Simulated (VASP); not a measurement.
# Al (Fm-3m) in VASP: a series of runs

Runs on Al. Level: LDA. Tasks: relaxation of cell and atoms, single point, relaxation of the atoms.

Everything below comes from runs of VASP 6.6.1. Logs are shortened: lines on timing, memory, paths and dates and some standing lists are left out, and cuts for length are marked.

## (1) The structure

Symmetry: Fm-3m, No. 225, cubic system. The conventional cell has a = 4.048 Å, b = 4.048 Å, c = 4.048 Å, α = 90.00°, β = 90.00°, γ = 90.00°. Al (site symmetry m-3m) has 12 Al at 2.86 Å as nearest neighbours.

## (2) Relaxation of cell and atoms, LDA

INCAR reads:

```
ALGO = Normal
EDIFF = 1E-7
EDIFFG = -0.005
ENCUT = 600
IBRION = 2
ISIF = 3
ISMEAR = 0
LASPH = True
LCHARG = False
LREAL = False
LWAVE = False
NELM = 60
NSW = 100
PREC = Accurate
SIGMA = 0.1
```

KPOINTS reads:

```
k-points
0
Gamma
  18 18 18
```

POSCAR reads:

```
Al
1.0
    0.0000000000      2.0239800000      2.0239800000
    2.0239800000      0.0000000000      2.0239800000
    2.0239800000      2.0239800000      0.0000000000
Al
1
Direct
    0.0000000000      0.0000000000      0.0000000000
```

Potentials or basis: VASP PAW LDA potentials, release 64 (Al).

The run is started by

```console
$ cat potpaw_LDA.64/Al/POTCAR > POTCAR
$ mpirun -np 1 vasp_std > vasp.out
```

OUTCAR:

```text
EDIFF = 1E-7
   EDIFFG = -0.005
   ENCUT = 600
   IBRION = 2
   ISIF = 3
   ISMEAR = 0
   LASPH = True
   LREAL = False
   NELM = 60
   NSW = 100
   PREC = Accurate

 ion  position               nearest neighbor table
   1  0.000  0.000  0.000-

  LATTYP: Found a face centered cubic cell.
 ALAT       =     4.0479600000

  Lattice vectors:

 A1 = (   0.0000000000,   2.0239800000,   2.0239800000)
 A2 = (   2.0239800000,   0.0000000000,   2.0239800000)
 A3 = (   2.0239800000,   2.0239800000,   0.0000000000)

Analysis of symmetry for initial positions (statically):
=====================================================================
 Subroutine PRICEL returns:
 Original cell was already a primitive cell.

 Routine SETGRP: Setting up the symmetry group for a
 face centered cubic supercell.

 Subroutine GETGRP returns: Found 48 space group operations
 (whereof 48 operations were pure point group operations)
 out of a pool of 48 trial point group operations.

The static configuration has the point symmetry O_h .

Analysis of symmetry for dynamics (positions and initial velocities):
=====================================================================
 Subroutine PRICEL returns:
 Original cell was already a primitive cell.

 Routine SETGRP: Setting up the symmetry group for a
 face centered cubic supercell.

 Subroutine GETGRP returns: Found 48 space group operations
 (whereof 48 operations were pure point group operations)
 out of a pool of 48 trial point group operations.

The dynamic configuration has the point symmetry O_h .

 Subroutine INISYM returns: Found 48 space group operations
 (whereof 48 operations are pure point group operations),
 and found     1 'primitive' translations

----------------------------------------------------------------------------------------

                                     Primitive cell

  volume of cell :      16.5824

  direct lattice vectors                    reciprocal lattice vectors
     0.000000000  2.023980000  2.023980000    -0.247038014  0.247038014  0.247038014
     2.023980000  0.000000000  2.023980000     0.247038014 -0.247038014  0.247038014
     2.023980000  2.023980000  0.000000000     0.247038014  0.247038014 -0.247038014

  length of vectors
     2.862339966  2.862339966  2.862339966     0.427882392  0.427882392  0.427882392

  position of ions in fractional coordinates (direct lattice)
     0.000000000  0.000000000  0.000000000

  ion indices of the primitive-cell ions
   primitive index   ion index
                 1           1

----------------------------------------------------------------------------------------

 KPOINTS: k-points

Automatic generation of k-mesh.
 Grid dimensions read from file:
 generate k-points for:   18   18   18

 Generating k-lattice:

  Cartesian coordinates                     Fractional coordinates (reciprocal lattice)
    -0.013724334  0.013724334  0.013724334     0.055555556  0.000000000  0.000000000
     0.013724334 -0.013724334  0.013724334     0.000000000  0.055555556  0.000000000
     0.013724334  0.013724334 -0.013724334     0.000000000  0.000000000  0.055555556

  Length of vectors
     0.023771244  0.023771244  0.023771244

  Shift w.r.t. Gamma in fractional coordinates (k-lattice)
     0.000000000  0.000000000  0.000000000

 Subroutine IBZKPT returns following result:
 ===========================================

 Found    195 irreducible k-points:

 Following reciprocal coordinates:
            Coordinates               Weight
  0.000000  0.000000  0.000000      1.000000
  0.055556  0.000000  0.000000      8.000000
  0.111111  0.000000  0.000000      8.000000
  0.166667  0.000000  0.000000      8.000000
  0.222222  0.000000  0.000000      8.000000
  0.277778  0.000000  0.000000      8.000000
[... 16 lines left out ...]
 -0.277778  0.055556  0.000000     24.000000
 -0.222222  0.055556  0.000000     24.000000
 [... further k-points ...]
   k-points           NKPTS =    195   k-points in BZ     NKDIM =    195   number of bands    NBANDS=      5
   number of dos      NEDOS =    301   number of ions     NIONS =      1
   total plane-waves  NPLWV =  13824
   dimension x,y,z NGX =    24 NGY =   24 NGZ =   24
   dimension x,y,z NGXF=    48 NGYF=   48 NGZF=   48
   ions per type =               1
   NGX,Y,Z   is equivalent  to a cutoff of  13.94, 13.94, 13.94 a.u.
   NGXF,Y,Z  is equivalent  to a cutoff of  27.88, 27.88, 27.88 a.u.
 SYSTEM =  unknown system
   PREC   = accura    normal or accurate (medium, high low for compatibility)
   ISTART =      0    job   : 0-new  1-cont  2-samecut
   ICHARG =      2    charge: 1-file 2-atom 10-const
   ISPIN  =      1    spin polarized calculation?
   LNONCOLLINEAR =      F non collinear calculations
   LSORBIT =      F    spin-orbit coupling
   LASPH  =      T    aspherical Exc in radial PAW
   ENCUT  =  600.0 eV  44.10 Ry    6.64 a.u.   5.72  5.72  5.72*2*pi/ulx,y,z
   NELM   =     60;   NELMIN=  2; NELMDL= -5     # of ELM steps
   EDIFF  = 0.1E-06   stopping-criterion for ELM
   LREAL  =      F    real-space projection
   EDIFFG = -.5E-02   stopping-criterion for IOM
   NSW    =    100    number of steps for IOM
   IBRION =      2    ionic relax: 0-MD 1-quasi-New 2-CG
   NFREE  =      1    steps in history (QN), initial steepest desc. (CG)
   ISIF   =      3    stress and relaxation
   ISYM   =      2    0-nonsym 1-usesym 2-fastsym
   POTIM  = 0.5000    time-step for ionic-motion
   TEBEG  =    0.0;   TEEND  =   0.0 temperature during run
   PSTRESS=    0.0 pullay stress
   NELECT =       3.0000    total number of electrons
   NUPDOWN=      -1.0000    fix difference up-down
   EMIN   =  10.00;   EMAX   =-10.00  energy-range for DOS
   EFERMI =   0.00;   METHOD = LEGACY
   ISMEAR =     0;   SIGMA  =   0.10  broadening in eV -4-tet -1-fermi 0-gaus
   EFERMI_NEDOS =   21; number of points for ismear=-14 and -15
   IALGO  =     38    algorithm
   IMIX   =      4    mixing-type and parameters
     AMIX     =   0.40;   BMIX     =  1.00
     AMIX_MAG =   1.60;   BMIX_MAG =  1.00
  volume/ion in A,a.u.               =      16.58       111.90
  Fermi-wavevector in a.u.,A,eV,Ry     =   0.925903  1.749704 11.664236  0.857297
  Thomas-Fermi vector in A             =   2.051808
   LORBIT       =      0    0 simple, 1 ext, 2 COOP (PROOUT), +10 PAW based schemes
   GGA     = CA    functional components
   LHFCALC =     F    Hartree Fock is set to
   AEXX    =    0.0000 exact exchange contribution
   IVDW    =     0    specifies the selected vdW correction
   LEPSILON=     F    determine dielectric tensor
   LRPA    =     F    only Hartree local field effects (RPA)
 conjugate gradient relaxation of ions
 non-spin polarized calculation
 Gauss-broadening in eV      SIGMA  =   0.10
  energy-cutoff  :      600.00
  volume of cell :       16.58
 maximum number of plane-waves:       568
   NGX = 11   NGY = 11   NGZ = 11

--------------------------------------- Ionic step        1  -------------------------------------------

 number of electron       3.0000000 magnetization

 Free energy of the ion-electron system (eV)
  ---------------------------------------------------
  ext. energy  EPLUGINS =         0.00000000
  ---------------------------------------------------
  free energy    TOTEN  =        -4.18149260 eV

  energy without entropy =       -4.17882158  energy(sigma->0) =       -4.18015709

------------------------ aborting loop because EDIFF is reached ----------------------------------------

  FORCE on cell =-STRESS in cart. coord.  units (eV):
  Direction    XX          YY          ZZ          XY          YZ          ZX
  --------------------------------------------------------------------------------------
  -------------------------------------------------------------------------------------
  Total       -0.3637493     -0.3637493     -0.3637493     -0.0000000     -0.0000000     -0.0000000
  in kB      -35.1450463    -35.1450463    -35.1450463     -0.0000000     -0.0000000     -0.0000000
  external PRESSURE =     -35.1450463 kB  Pullay stress =       0.0000000 kB
[... 55 lines left out ...]
  energy  without entropy=       -4.1870936701  energy(sigma->0) =       -4.18858550

--------------------------------------- Ionic step        3  -------------------------------------------

 number of electron       3.0000000 magnetization

 Free energy of the ion-electron system (eV)
  ---------------------------------------------------
  ext. energy  EPLUGINS =         0.00000000
  ---------------------------------------------------
  free energy    TOTEN  =        -4.19022069 eV

  energy without entropy =       -4.18723271  energy(sigma->0) =       -4.18872670

 E-fermi :   8.2279     XC(G=0): -10.5008

 val. band max:        8.2102404282   @ k =  -0.2778   0.2778   0.0556
 cond. band min:       8.2351808758   @ k =  -0.4444   0.3333   0.1111
 fundamental gap:      0.0249404477
 Fermi energy:         8.2279136597

 k-point     1 :       0.0000    0.0000    0.0000
  band No.  band energies     occupation
      1      -3.1576      2.00000
      2      21.0383      0.00000
      3      21.0383      0.00000
      4      21.0383      0.00000
      5      22.6867      0.00000

 k-point     2 :       0.0556    0.0000    0.0000
  band No.  band energies     occupation
      1      -3.0715      2.00000
      2      19.5348      0.00000
      3      20.7436      0.00000
      4      20.7436      0.00000
      5      23.1143      0.00000
[... 169 lines left out ...]
 k-point    24 :      -0.2222    0.0556    0.0000
  band No.  band energies     occupation
      1      -1.4747      2.00000
      2      12.1535      0.00000
      3      17.7126      0.00000
      4      20.6050      0.00000
      5      22.3734      0.00000

 [... further k-points ...]
[... 5 lines left out ...]
  --------------------------------------------------------------------------------------
  -------------------------------------------------------------------------------------
  Total        0.0003029      0.0003029      0.0003029     -0.0000000      0.0000000     -0.0000000
  in kB        0.0306768      0.0306768      0.0306768     -0.0000000      0.0000000     -0.0000000
  external PRESSURE =       0.0306768 kB  Pullay stress =       0.0000000 kB
[... 16 lines left out ...]
  FREE ENERGIE OF THE ION-ELECTRON SYSTEM (eV)
  ---------------------------------------------------
  free  energy   TOTEN  =        -4.1902206891 eV

  energy  without entropy=       -4.1872327141  energy(sigma->0) =       -4.18872670

 reached required accuracy - stopping structural energy minimisation
```

Run time: 39 s. Hardware: 1 thread of AMD EPYC 7R43 (Zen 3), shared host; peak memory 0.1 GiB.

What came out:

```
Free energy                            : -4.1902 eV
Relaxed volume                         : 15.82 Å³/atom
Relaxed cell                           : a = 2.818 Å, b = 2.818 Å, c = 2.818 Å, α = 60.00°, β = 60.00°, γ = 60.00°
Space group after relaxing (to 0.05 Å) : Fm-3m (No. 225)
Energy gained by relaxing              : 8.7 meV/atom
Ionic steps                            : 3
Pressure after relaxing                : 0.0 GPa
Band gap on the k mesh                 : none (metal or under the smearing width)
```

Step by step:
```csv
step,energy change (eV),largest force (eV/Å),pressure (GPa),volume (Å³)
1,0.0000,0.0000,-3.51,16.58
2,-0.0086,0.0000,0.49,15.72
3,-0.0087,0.0000,0.00,15.82
```

Final structure:
```yaml
crystal:
  lattice:
    - [0.00000, 1.99237, 1.99237]
    - [1.99237, 0.00000, 1.99237]
    - [1.99237, 1.99237, 0.00000]
  atoms:
    - { symbol: Al, position: [0.00000, 0.00000, 0.00000] }
```

Levels at points of the mesh, in eV from the Fermi level:
```csv
k point,band 1,band 2,band 3,band 4,band 5
"(0.00, 0.00, 0.00)",-11.39,12.81,12.81,12.81,14.46
"(0.50, 0.00, 0.00)",-4.71,-4.44,11.64,11.64,11.70
"(0.50, 0.50, 0.00)",-2.99,-1.61,5.31,5.74,5.74
```

## (3) Single point, LDA (clean slab, lower half held)

INCAR reads:

```
PREC = Accurate ; ENCUT = 520
EDIFF = 1E-6 ; ISMEAR = 0
SIGMA = 0.1 ; LREAL = False
LASPH = True ; NELM = 100
ALGO = Normal ; ISIF = 2
LWAVE = False ; LCHARG = False
LDIPOL = True ; IDIPOL = 3
DIPOL = 0.5 0.5 0.503 ; GGA = CA
NBANDS = 12
```

KPOINTS reads:

```
regular mesh
0
Gamma
  10 10 1
```

POSCAR reads:

```
Al
1.0
    2.8168432364      0.0000000000      0.0000000000
    0.0000000000      2.8168432364      0.0000000000
    0.0000000000      0.0000000000     17.9836179079
Al
3
Direct
    0.5000000000      0.5000000000      0.3892431454
    0.0000000000      0.0000000000      0.5033337037
    0.5000000000      0.5000000000      0.6174673612
```

Potentials or basis: VASP PAW LDA potentials, release 64 (Al).

The run is started by

```console
$ cat potpaw_LDA.64/Al/POTCAR > POTCAR
$ mpirun -np 1 vasp_std > vasp.out
```

Run time: 64 s. Hardware: 1 thread of Intel Xeon 6975P-C, shared host; peak memory 0.21 GiB.

The run converged. Its results:

```
Free energy            : -11.5221 eV
Largest force          : 0.011 eV/Å
Band gap on the k mesh : none (metal or under the smearing width)
```

Forces in eV/Å, atoms in the order of the input:
```
Al   0.000  0.000  0.009
Al   0.000  0.000  0.002
Al   0.000  0.000 -0.011
```

Levels at points of the mesh, in eV from the Fermi level:
```
           k point  band 2  band 3  band 4  band 5  band 6  band 7
(0.00, 0.00, 0.00)   -8.14   -4.84   -1.82    1.97    4.01    4.59
(0.50, 0.00, 0.00)   -5.70   -3.70   -3.57   -0.74    0.02    2.04
(0.50, 0.50, 0.00)   -1.98   -0.71   -0.33    0.03    0.03    1.58
```

## (4) Relaxation of the atoms, LDA (clean slab, lower half held)

INCAR reads:

```
  PREC = Accurate
  ENCUT = 520
  EDIFF = 1E-7
  ISMEAR = 0
  SIGMA = 0.1
  LREAL = F
  LASPH = T
  NELM = 100
  ALGO = Normal
  ISIF = 2
  LWAVE = F
  LCHARG = F
  LDIPOL = T
  IDIPOL = 3
  DIPOL = 0.5 0.5 0.500
  IBRION = 2
  NSW = 70
  EDIFFG = -0.03
```

KPOINTS reads:

```
Automatic mesh
0
Gamma
  10 10 1
```

POSCAR reads:

```
Al
1.0
    2.8168432364      0.0000000000      0.0000000000
    0.0000000000      2.8168432364      0.0000000000
    0.0000000000      0.0000000000     17.9836179079
Al
3
Selective dynamics
Direct
    0.5000000000      0.5000000000      0.3892431454  F F F
    0.0000000000      0.0000000000      0.5000000000  T T T
    0.5000000000      0.5000000000      0.6107568546  T T T
```

Potentials or basis: VASP PAW LDA potentials, release 64 (Al).

The run is started by

```console
$ cat potpaw_LDA.64/Al/POTCAR > POTCAR
$ mpirun -np 1 vasp_std > vasp.out
```

OUTCAR:

```text
PREC = Accurate
   ENCUT = 520
   EDIFF = 1E-7
   ISMEAR = 0
   LREAL = F
   LASPH = T
   NELM = 100
   ISIF = 2
   IBRION = 2
   NSW = 70
   EDIFFG = -0.03

 ion  position               nearest neighbor table
   1  0.500  0.500  0.389-   2 2.82   2 2.82   2 2.82   2 2.82
   2  0.000  0.000  0.500-   1 2.82   3 2.82   1 2.82   3 2.82   1 2.82   3 2.82   1 2.82   3 2.82

   3  0.500  0.500  0.611-   2 2.82   2 2.82   2 2.82   2 2.82

  LATTYP: Found a simple tetragonal cell.
 ALAT       =     2.8168432364
 C/A-ratio  =     6.3843162003

  Lattice vectors:

 A1 = (   2.8168432364,   0.0000000000,   0.0000000000)
 A2 = (   0.0000000000,   2.8168432364,   0.0000000000)
 A3 = (   0.0000000000,   0.0000000000,  17.9836179079)

Analysis of symmetry for initial positions (statically):
=====================================================================
 Subroutine PRICEL returns:
 Original cell was already a primitive cell.

 Routine SETGRP: Setting up the symmetry group for a
 simple tetragonal supercell.

 Subroutine GETGRP returns: Found 16 space group operations
 (whereof 16 operations were pure point group operations)
 out of a pool of 16 trial point group operations.

[... 362 lines left out ...]
--------------------------------------- Ionic step        6  -------------------------------------------

 number of electron       9.0000000 magnetization

 dipolmoment           0.000000      0.000000     -0.000040 electrons x Angstroem

 Free energy of the ion-electron system (eV)
  ---------------------------------------------------
  ext. energy  EPLUGINS =         0.00000000
  ---------------------------------------------------
  free energy    TOTEN  =       -11.52209570 eV

  energy without entropy =      -11.51733121  energy(sigma->0) =      -11.51971345

 E-fermi :  -0.3048     XC(G=0):  -4.6761

 val. band max:       -0.3404362516   @ k =   0.5000   0.2000   0.0000
 cond. band min:      -0.2802016696   @ k =   0.5000   0.5000   0.0000
 fundamental gap:      0.0602345820
 Fermi energy:        -0.3048457325

 k-point     1 :       0.0000    0.0000    0.0000
  band No.  band energies     occupation
      1     -10.6440      2.00000
      2      -8.4551      2.00000
      3      -5.1428      2.00000
      4      -2.1254      2.00000
      5       1.6793      0.00000
      6       3.7080      0.00000
      7       4.2847      0.00000
      8       6.0212      0.00000
[... 210 lines left out ...]
 k-point    21 :       0.5000    0.5000    0.0000
  band No.  band energies     occupation
      1      -2.3023      2.00000
      2      -2.3023      2.00000
      3      -1.0371      2.00000
      4      -0.6540      2.00000
      5      -0.2802      0.72745
      6      -0.2802      0.72745
      7       1.2623      0.00000
      8       1.3647      0.00000

------------------------ aborting loop because EDIFF is reached ----------------------------------------

 vacuum level on the upper side and lower side of the slab       (xc-potential included)        -0.104        -0.116

  FORCE on cell =-STRESS in cart. coord.  units (eV):
  Direction    XX          YY          ZZ          XY          YZ          ZX
  --------------------------------------------------------------------------------------
  -------------------------------------------------------------------------------------
  Total       -1.9851778     -1.9851778      0.0432287      0.0000000      0.0000000      0.0000000
  in kB      -22.2898718    -22.2898718      0.4853780      0.0000000      0.0000000      0.0000000
  external PRESSURE =     -14.6981218 kB  Pullay stress =       0.0000000 kB
[... 18 lines left out ...]
  FREE ENERGIE OF THE ION-ELECTRON SYSTEM (eV)
  ---------------------------------------------------
  free  energy   TOTEN  =       -11.5220956967 eV

  energy  without entropy=      -11.5173312097  energy(sigma->0) =      -11.51971345

 reached required accuracy - stopping structural energy minimisation

 vacuum level on the upper side and lower side of the slab         4.277         4.270
```

Wall time 2.9 min (1 thread of Intel Xeon 6975P-C, shared host); peak memory 0.21 GiB.

Results:

* Free energy: -11.5221 eV
* Energy gained by relaxing: 5.5 meV/atom
* Ionic steps: 6
* Band gap on the k mesh: none (metal or under the smearing width)

Step by step:
```
step  energy change (eV)  largest force (eV/Å)  pressure (GPa)
   1              0.0000                0.2948           -1.01
   2             -0.0038                0.2758           -1.08
   3             -0.0102                0.2227           -1.25
   4             -0.0109                0.2011           -1.32
   5             -0.0138                0.1378           -1.37
   6             -0.0165                0.0135           -1.47
```

Final structure:
```cif
data_structure
_symmetry_space_group_name_H-M 'P 1'
_symmetry_Int_Tables_number 1
_cell_length_a 2.8168
_cell_length_b 2.8168
_cell_length_c 17.9836
_cell_angle_alpha 90.000
_cell_angle_beta 90.000
_cell_angle_gamma 90.000
_cell_volume 142.69
loop_
_atom_site_label
_atom_site_type_symbol
_atom_site_fract_x
_atom_site_fract_y
_atom_site_fract_z
_atom_site_occupancy
Al1 Al 0.50000 0.50000 0.38924 1
Al2 Al 0.00000 0.00000 0.50304 1
Al3 Al 0.50000 0.50000 0.61696 1
```

## (5) Overview

```tsv
task	cell	k mesh	cutoff (eV)	dipole correction	atoms held fixed (from 0)	gap on the mesh (eV)
relaxation of cell and atoms	relaxed	18 × 18 × 18	600	no	-	none
single point	clean slab, lower half held	10 × 10 × 1	520	yes	-	none
relaxation of the atoms	atoms relaxed from: clean slab, lower half held	10 × 10 × 1	520	yes	[0]	none
```

Alike in all rows: level LDA; potentials or basis VASP PAW LDA potentials, release 64 (Al); no spin polarisation; smearing gaussian 0.1 eV.

Absolute energies hang on the potentials; compare differences alone.
